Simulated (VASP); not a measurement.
# Cs2InBiBr6 (Fm-3m) in VASP: single point with PBEsol

Aim: the single point of Cs2InBiBr6 with PBEsol.

All numbers are computed with VASP 6.6.1; they aren't measurements. Logs are shortened: lines on timing, memory, paths and dates and some standing lists are left out, and cuts for length are marked.

**1. The cell of the first run**

Symmetry: Fm-3m, No. 225, cubic system. The conventional cell has a = 11.951 Å, b = 11.951 Å, c = 11.951 Å, α = 90.00°, β = 90.00°, γ = 90.00°. Cs (site symmetry -43m) has 12 Br at 4.23 Å and 4 Bi at 5.17 Å and 4 In at 5.17 Å within 5.5 Å. Within 4.1 Å of In (site symmetry m-3m) lie 6 Br at 3.09 Å. Bi (site symmetry m-3m) has 6 Br at 2.89 Å within 3.8 Å. Within 3.8 Å of Br (site symmetry 4mm) lie 1 Bi at 2.89 Å and 1 In at 3.09 Å.

**2. Single point, PBEsol**

Contents of INCAR:

```
ALGO = Normal ; EDIFF = 1E-7
ENCUT = 520 ; GGA = PS
ISIF = 2 ; ISMEAR = 0
LASPH = T ; LCHARG = F
LREAL = F ; LWAVE = F
NBANDS = 55 ; NELM = 60
PREC = Accurate ; SIGMA = 0.01
```

Contents of KPOINTS:

```
k-points
0
Gamma
  3 3 3
```

Contents of POSCAR:

```
Cs2InBiBr6
1.0
    0.0000000000      5.9752940000      5.9752940000
    5.9752940000      0.0000000000      5.9752940000
    5.9752940000      5.9752940000      0.0000000000
Cs In Bi Br
2 1 1 6
Direct
    0.7500000000      0.7500000000      0.7500000000
    0.2500000000      0.2500000000      0.2500000000
    0.5000000000      0.5000000000      0.5000000000
    0.0000000000      0.0000000000      0.0000000000
    0.7584640000      0.2415360000      0.2415360000
    0.2415360000      0.2415360000      0.7584640000
    0.2415360000      0.7584640000      0.7584640000
    0.2415360000      0.7584640000      0.2415360000
    0.7584640000      0.2415360000      0.7584640000
    0.7584640000      0.7584640000      0.2415360000
```

Potentials or basis: VASP PAW PBE potentials, release 64 (Cs_sv, In_d, Bi_d, Br).

Launch:

```bash
> cat potpaw_PBE.64/Cs_sv/POTCAR potpaw_PBE.64/In_d/POTCAR potpaw_PBE.64/Bi_d/POTCAR potpaw_PBE.64/Br/POTCAR > POTCAR
> mpirun -np 1 vasp_std > vasp.out
```

OUTCAR:

```text
EDIFF = 1E-7
   ENCUT = 520
   GGA = PS
   ISIF = 2
   ISMEAR = 0
   LASPH = T
   LREAL = F
   NELM = 60
   PREC = Accurate

 ion  position               nearest neighbor table
   1  0.750  0.750  0.750-
   2  0.250  0.250  0.250-
   3  0.500  0.500  0.500-   5 3.09   6 3.09   8 3.09   7 3.09   9 3.09  10 3.09
   4  0.000  0.000  0.000-   7 2.89   9 2.89  10 2.89   8 2.89   6 2.89   5 2.89
   5  0.758  0.242  0.242-   4 2.89   3 3.09
   6  0.242  0.242  0.758-   4 2.89   3 3.09
   7  0.242  0.758  0.758-   4 2.89   3 3.09
   8  0.242  0.758  0.242-   4 2.89   3 3.09
   9  0.758  0.242  0.758-   4 2.89   3 3.09
  10  0.758  0.758  0.242-   4 2.89   3 3.09

  LATTYP: Found a face centered cubic cell.
 ALAT       =    11.9505880000

  Lattice vectors:

 A1 = (   0.0000000000,   5.9752940000,   5.9752940000)
 A2 = (   5.9752940000,   0.0000000000,   5.9752940000)
 A3 = (   5.9752940000,   5.9752940000,   0.0000000000)

Analysis of symmetry for initial positions (statically):
=====================================================================
 Subroutine PRICEL returns:
 Original cell was already a primitive cell.

 Routine SETGRP: Setting up the symmetry group for a
 face centered cubic supercell.

 Subroutine GETGRP returns: Found 48 space group operations
 (whereof 48 operations were pure point group operations)
 out of a pool of 48 trial point group operations.

The static configuration has the point symmetry O_h .

Analysis of symmetry for dynamics (positions and initial velocities):
=====================================================================
 Subroutine PRICEL returns:
 Original cell was already a primitive cell.

 Routine SETGRP: Setting up the symmetry group for a
 face centered cubic supercell.

 Subroutine GETGRP returns: Found 48 space group operations
 (whereof 48 operations were pure point group operations)
 out of a pool of 48 trial point group operations.

The dynamic configuration has the point symmetry O_h .

 Subroutine INISYM returns: Found 48 space group operations
 (whereof 48 operations are pure point group operations),
 and found     1 'primitive' translations

----------------------------------------------------------------------------------------

                                     Primitive cell

  volume of cell :     426.6854

  direct lattice vectors                    reciprocal lattice vectors
     0.000000000  5.975294000  5.975294000    -0.083677891  0.083677891  0.083677891
     5.975294000  0.000000000  5.975294000     0.083677891 -0.083677891  0.083677891
     5.975294000  5.975294000  0.000000000     0.083677891  0.083677891 -0.083677891

  length of vectors
     8.450341814  8.450341814  8.450341814     0.144934359  0.144934359  0.144934359

  position of ions in fractional coordinates (direct lattice)
     0.750000000  0.750000000  0.750000000
     0.250000000  0.250000000  0.250000000
     0.500000000  0.500000000  0.500000000
     0.000000000  0.000000000  0.000000000
     0.758464000  0.241536000  0.241536000
     0.241536000  0.241536000  0.758464000
     0.241536000  0.758464000  0.758464000
     0.241536000  0.758464000  0.241536000
     0.758464000  0.241536000  0.758464000
     0.758464000  0.758464000  0.241536000

  ion indices of the primitive-cell ions
   primitive index   ion index
                 1           1
                 2           2
                 3           3
                 4           4
                 5           5
                 6           6
                 7           7
                 8           8
                 9           9
                10          10

----------------------------------------------------------------------------------------

 KPOINTS: k-points

Automatic generation of k-mesh.
 Grid dimensions read from file:
 generate k-points for:    3    3    3

 Generating k-lattice:

  Cartesian coordinates                     Fractional coordinates (reciprocal lattice)
    -0.027892630  0.027892630  0.027892630     0.333333333  0.000000000  0.000000000
     0.027892630 -0.027892630  0.027892630     0.000000000  0.333333333  0.000000000
     0.027892630  0.027892630 -0.027892630     0.000000000  0.000000000  0.333333333

  Length of vectors
     0.048311453  0.048311453  0.048311453

  Shift w.r.t. Gamma in fractional coordinates (k-lattice)
     0.000000000  0.000000000  0.000000000

 Subroutine IBZKPT returns following result:
 ===========================================

 Found      4 irreducible k-points:

 Following reciprocal coordinates:
            Coordinates               Weight
  0.000000  0.000000  0.000000      1.000000
  0.333333  0.000000  0.000000      8.000000
  0.333333  0.333333  0.000000      6.000000
 -0.333333  0.333333  0.000000     12.000000
   k-points           NKPTS =      4   k-points in BZ     NKDIM =      4   number of bands    NBANDS=     55
   number of dos      NEDOS =    301   number of ions     NIONS =     10
   total plane-waves  NPLWV = 262144
   dimension x,y,z NGX =    64 NGY =   64 NGZ =   64
   dimension x,y,z NGXF=   128 NGYF=  128 NGZF=  128
   ions per type =               2   1   1   6
   NGX,Y,Z   is equivalent  to a cutoff of  12.59, 12.59, 12.59 a.u.
   NGXF,Y,Z  is equivalent  to a cutoff of  25.18, 25.18, 25.18 a.u.
 SYSTEM =  unknown system
   PREC   = accura    normal or accurate (medium, high low for compatibility)
   ISTART =      0    job   : 0-new  1-cont  2-samecut
   ICHARG =      2    charge: 1-file 2-atom 10-const
   ISPIN  =      1    spin polarized calculation?
   LNONCOLLINEAR =      F non collinear calculations
   LSORBIT =      F    spin-orbit coupling
   LASPH  =      T    aspherical Exc in radial PAW
   ENCUT  =  520.0 eV  38.22 Ry    6.18 a.u.  15.71 15.71 15.71*2*pi/ulx,y,z
   NELM   =     60;   NELMIN=  2; NELMDL= -5     # of ELM steps
   EDIFF  = 0.1E-06   stopping-criterion for ELM
   LREAL  =      F    real-space projection
   EDIFFG = 0.1E-05   stopping-criterion for IOM
   NSW    =      0    number of steps for IOM
   IBRION =     -1    ionic relax: 0-MD 1-quasi-New 2-CG
   NFREE  =      0    steps in history (QN), initial steepest desc. (CG)
   ISIF   =      2    stress and relaxation
   ISYM   =      2    0-nonsym 1-usesym 2-fastsym
   POTIM  = 0.5000    time-step for ionic-motion
   TEBEG  =    0.0;   TEEND  =   0.0 temperature during run
   PSTRESS=    0.0 pullay stress
   NELECT =      88.0000    total number of electrons
   NUPDOWN=      -1.0000    fix difference up-down
   EMIN   =  10.00;   EMAX   =-10.00  energy-range for DOS
   EFERMI =   0.00;   METHOD = LEGACY
   ISMEAR =     0;   SIGMA  =   0.01  broadening in eV -4-tet -1-fermi 0-gaus
   EFERMI_NEDOS =   21; number of points for ismear=-14 and -15
   IALGO  =     38    algorithm
   IMIX   =      4    mixing-type and parameters
     AMIX     =   0.40;   BMIX     =  1.00
     AMIX_MAG =   1.60;   BMIX_MAG =  1.00
  volume/ion in A,a.u.               =      42.67       287.94
  Fermi-wavevector in a.u.,A,eV,Ry     =   0.967237  1.827814 12.728908  0.935548
  Thomas-Fermi vector in A             =   2.097106
   LORBIT       =      0    0 simple, 1 ext, 2 COOP (PROOUT), +10 PAW based schemes
   GGA     = PS    functional components
   LHFCALC =     F    Hartree Fock is set to
   AEXX    =    0.0000 exact exchange contribution
   IVDW    =     0    specifies the selected vdW correction
   LEPSILON=     F    determine dielectric tensor
   LRPA    =     F    only Hartree local field effects (RPA)
 non-spin polarized calculation
 Gauss-broadening in eV      SIGMA  =   0.01
  energy-cutoff  :      520.00
  volume of cell :      426.69
 maximum number of plane-waves:     11575
   NGX = 31   NGY = 31   NGZ = 31

 number of electron      88.0000015 magnetization

 Free energy of the ion-electron system (eV)
  ---------------------------------------------------
  ext. energy  EPLUGINS =         0.00000000
  ---------------------------------------------------
  free energy    TOTEN  =       -31.90524578 eV

  energy without entropy =      -31.90524578  energy(sigma->0) =      -31.90524578

 E-fermi :   1.4135     XC(G=0):  -7.5511

 val. band max:        1.3211692880   @ k =   0.0000   0.0000   0.0000
 cond. band min:       2.1196257054   @ k =   0.0000   0.0000   0.0000
 fundamental gap:      0.7984564174
 Fermi energy:         1.4134527899

 k-point     1 :       0.0000    0.0000    0.0000
  band No.  band energies     occupation
      1     -22.4418      2.00000
      2     -22.4418      2.00000
      3     -22.4169      2.00000
      4     -22.4169      2.00000
      5     -22.4169      2.00000
      6     -20.6577      2.00000
[... 47 lines left out ...]
     54       5.6352      0.00000
     55       5.7726      0.00000

 k-point     2 :       0.3333    0.0000    0.0000
  band No.  band energies     occupation
      1     -22.4418      2.00000
      2     -22.4418      2.00000
      3     -22.4169      2.00000
      4     -22.4169      2.00000
      5     -22.4169      2.00000
      6     -20.6572      2.00000
[... 47 lines left out ...]
     54       5.6606      0.00000
     55       6.1416      0.00000

 k-point     3 :       0.3333    0.3333    0.0000
  band No.  band energies     occupation
      1     -22.4418      2.00000
      2     -22.4418      2.00000
      3     -22.4168      2.00000
      4     -22.4168      2.00000
      5     -22.4168      2.00000
      6     -20.6572      2.00000
[... 47 lines left out ...]
     54       5.8388      0.00000
     55       6.0331      0.00000

 k-point     4 :      -0.3333    0.3333    0.0000
  band No.  band energies     occupation
      1     -22.4418      2.00000
      2     -22.4418      2.00000
      3     -22.4168      2.00000
      4     -22.4168      2.00000
      5     -22.4168      2.00000
      6     -20.6567      2.00000
[... 47 lines left out ...]
     54       6.0673      0.00000
     55       6.1286      0.00000

------------------------ aborting loop because EDIFF is reached ----------------------------------------

  FORCE on cell =-STRESS in cart. coord.  units (eV):
  Direction    XX          YY          ZZ          XY          YZ          ZX
  --------------------------------------------------------------------------------------
  -------------------------------------------------------------------------------------
  Total       -2.9219313     -2.9219313     -2.9219313      0.0000000      0.0000000     -0.0000000
  in kB      -10.9716705    -10.9716705    -10.9716705      0.0000000      0.0000000     -0.0000000
  external PRESSURE =     -10.9716705 kB  Pullay stress =       0.0000000 kB

 VOLUME and BASIS-vectors are now :
 -----------------------------------------------------------------------------
  energy-cutoff  :      520.00
  volume of cell :      426.69
      direct lattice vectors                 reciprocal lattice vectors
     0.000000000  5.975294000  5.975294000    -0.083677891  0.083677891  0.083677891
     5.975294000  0.000000000  5.975294000     0.083677891 -0.083677891  0.083677891
     5.975294000  5.975294000  0.000000000     0.083677891  0.083677891 -0.083677891

 POSITION                                       TOTAL-FORCE (eV/Angst)
 -----------------------------------------------------------------------------------
      8.96294      8.96294      8.96294        -0.000000      0.000000      0.000000
      2.98765      2.98765      2.98765        -0.000000      0.000000      0.000000
      5.97529      5.97529      5.97529        -0.000000      0.000000      0.000000
      0.00000      0.00000      0.00000        -0.000000      0.000000      0.000000
      2.88650      5.97529      5.97529        -0.064888      0.000000      0.000000
      5.97529      5.97529      2.88650        -0.000000      0.000000     -0.064888
      9.06409      5.97529      5.97529         0.064888      0.000000      0.000000
      5.97529      2.88650      5.97529        -0.000000     -0.064888      0.000000
      5.97529      9.06409      5.97529        -0.000000      0.064888      0.000000
      5.97529      5.97529      9.06409        -0.000000      0.000000      0.064888
 -----------------------------------------------------------------------------------
    total drift:                               -0.000000     -0.000000     -0.000000

  FREE ENERGIE OF THE ION-ELECTRON SYSTEM (eV)
  ---------------------------------------------------
  free  energy   TOTEN  =       -31.9052457754 eV

  energy  without entropy=      -31.9052457754  energy(sigma->0) =      -31.90524578
```

Wall time 89 s (1 thread of Intel Xeon 6975P-C (Granite Rapids), shared host); peak memory 0.63 GiB.

What came out:

```yaml
Free_energy: -31.9052 eV
Pressure: -1.1 GPa
Largest_force: 0.065 eV/Å
Band_gap_on_the_k_mesh: 0.80 eV
```

Forces on the atoms (eV/Å):
```
Cs   0.000  0.000  0.000
Cs   0.000  0.000  0.000
In   0.000  0.000  0.000
Bi   0.000  0.000  0.000
Br  -0.065  0.000  0.000
Br   0.000  0.000 -0.065
Br   0.065  0.000  0.000
Br   0.000 -0.065  0.000
Br   0.000  0.065  0.000
Br   0.000  0.000  0.065
```

Levels at points of the mesh, in eV from the valence-band top:
```
           k point  band 42  band 43  band 44  band 45  band 46  band 47
(0.00, 0.00, 0.00)    -2.12    -2.12     0.00     0.80     0.80     0.80
```

Caveat: the PAW data sets were made with another functional, which shifts forces and pressure a little; spin-orbit coupling is left out, which moves the levels of the heavy elements.
